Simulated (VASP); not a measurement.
A run of VASP 6.6.1:

File INCAR:

```
SYSTEM = RbGe
PREC = Accurate
ENCUT = 520
EDIFF = 1E-7
ISMEAR = 0
SIGMA = 0.1
LREAL = .False.
LASPH = .True.
NELM = 80
ALGO = Normal
ISIF = 2
LWAVE = .False.
LCHARG = .False.
GGA = PE
IVDW = 13
NBANDS = 18
```

File KPOINTS:

```
Automatic mesh
0
Gamma
  6 6 6
  0 0 0
```

Contents of POSCAR:

```
RbGe
1.0
    0.0000000000      3.5930720000      3.5930720000
    3.5930720000      0.0000000000      3.5930720000
    3.5930720000      3.5930720000      0.0000000000
Rb Ge
1 1
Direct
    0.0000000000      0.0000000000      0.0000000000
    0.5000000000      0.5000000000      0.5000000000
```

Potentials or basis: VASP PAW PBE potentials, release 64 (Rb_sv, Ge_d).

The run is started by

```console
$ cat potpaw_PBE.64/Rb_sv/POTCAR potpaw_PBE.64/Ge_d/POTCAR > POTCAR
$ mpirun -np 1 vasp_std > vasp.out
```

Hardware: 1 thread of AMD EPYC 9R14 (Zen 4), on a shared host.

Task: Estimate the wall time of this run.

Result: Wall time 19 s on 1 thread of AMD EPYC 9R14 (Zen 4), with other jobs on the host, peak memory 0.21 GiB. Counts: scf iterations 12, k points 16.
